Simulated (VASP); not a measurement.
BeCo: single point with PBE

Crystal: BeCo.

```xyz
2
Lattice="2.5718 0.0000 0.0000 0.0000 2.5718 0.0000 0.0000 0.0000 2.5718" Properties=species:S:1:pos:R:3 pbc="T T T"
Be    0.0000    0.0000    0.0000
Co    1.2859    1.2859    1.2859
```

The cell comes from a database or a generator and needn't be the stable form of this composition.

| Item | Value |
| --- | --- |
| Program | VASP 6.6.1 |
| Task | single point |
| Functional | PBE |
| Potentials or basis | VASP PAW PBE potentials, release 64 (Be, Co) |
| Cutoff | 520 eV |
| k mesh | 6 × 6 × 6 |
| Occupations | gaussian, width 0.1 eV |
| Spin | collinear spin, typed start |
| Starting moments | [0.0, -3.0] μB |
| Dipole correction | no |
| Further INCAR settings | ALGO = Fast; EDIFF = 1e-07; NBANDS = 16 |

```
Pressure                                              : 4.7 GPa
Band gap on the k mesh                                : none (metal or under the smearing width)
Net moment                                            : -0.34 μB per cell
Site moments                                          : Be +0.03; Co -0.37 μB
Valence electrons inside the program's atomic spheres : Be 1.22; Co 8.53
```

Levels at points of the mesh, in eV from the Fermi level:
Spin up:
| k point | band 2 | band 3 | band 4 | band 5 | band 6 | band 7 | band 8 | band 9 |
| --- | --- | --- | --- | --- | --- | --- | --- | --- |
| (0.00, 0.00, 0.00) | -2.61 | -2.61 | 0.24 | 0.24 | 0.24 | 7.85 | 7.85 | 7.85 |
| (0.50, 0.00, 0.00) | -4.19 | -2.08 | -1.06 | -1.06 | 0.35 | 1.65 | 12.76 | 12.76 |
| (0.50, 0.50, 0.00) | -2.20 | -1.34 | -1.34 | -0.55 | -0.55 | 0.87 | 6.81 | 7.51 |
| (0.50, 0.50, 0.50) | -3.86 | -3.86 | 0.92 | 0.92 | 6.93 | 6.93 | 6.93 | 7.59 |
Spin down:
```tsv
k point	band 2	band 3	band 4	band 5	band 6	band 7	band 8	band 9	band 10	band 11
(0.00, 0.00, 0.00)	-2.84	-2.84	-0.22	-0.22	-0.22	7.88	7.88	7.88	15.55	15.55
(0.50, 0.00, 0.00)	-4.16	-2.33	-1.45	-1.45	-0.12	1.38	12.76	12.76	15.66	18.18
(0.50, 0.50, 0.00)	-2.41	-1.31	-1.31	-0.98	-0.98	0.57	6.67	7.32	12.80	20.50
(0.50, 0.50, 0.50)	-4.09	-4.09	0.61	0.61	6.90	6.90	6.90	7.41	7.41	7.41
```

Wall time 14 s on 1 thread of Intel(R) Xeon(R) Platinum 8259CL CPU @ 2.50GHz (Skylake/Cascade Lake) (shared host), peak memory 0.13 GiB.

Caveat: the k mesh is coarse (spacing up to 0.41 Å⁻¹), so the values aren't converged.
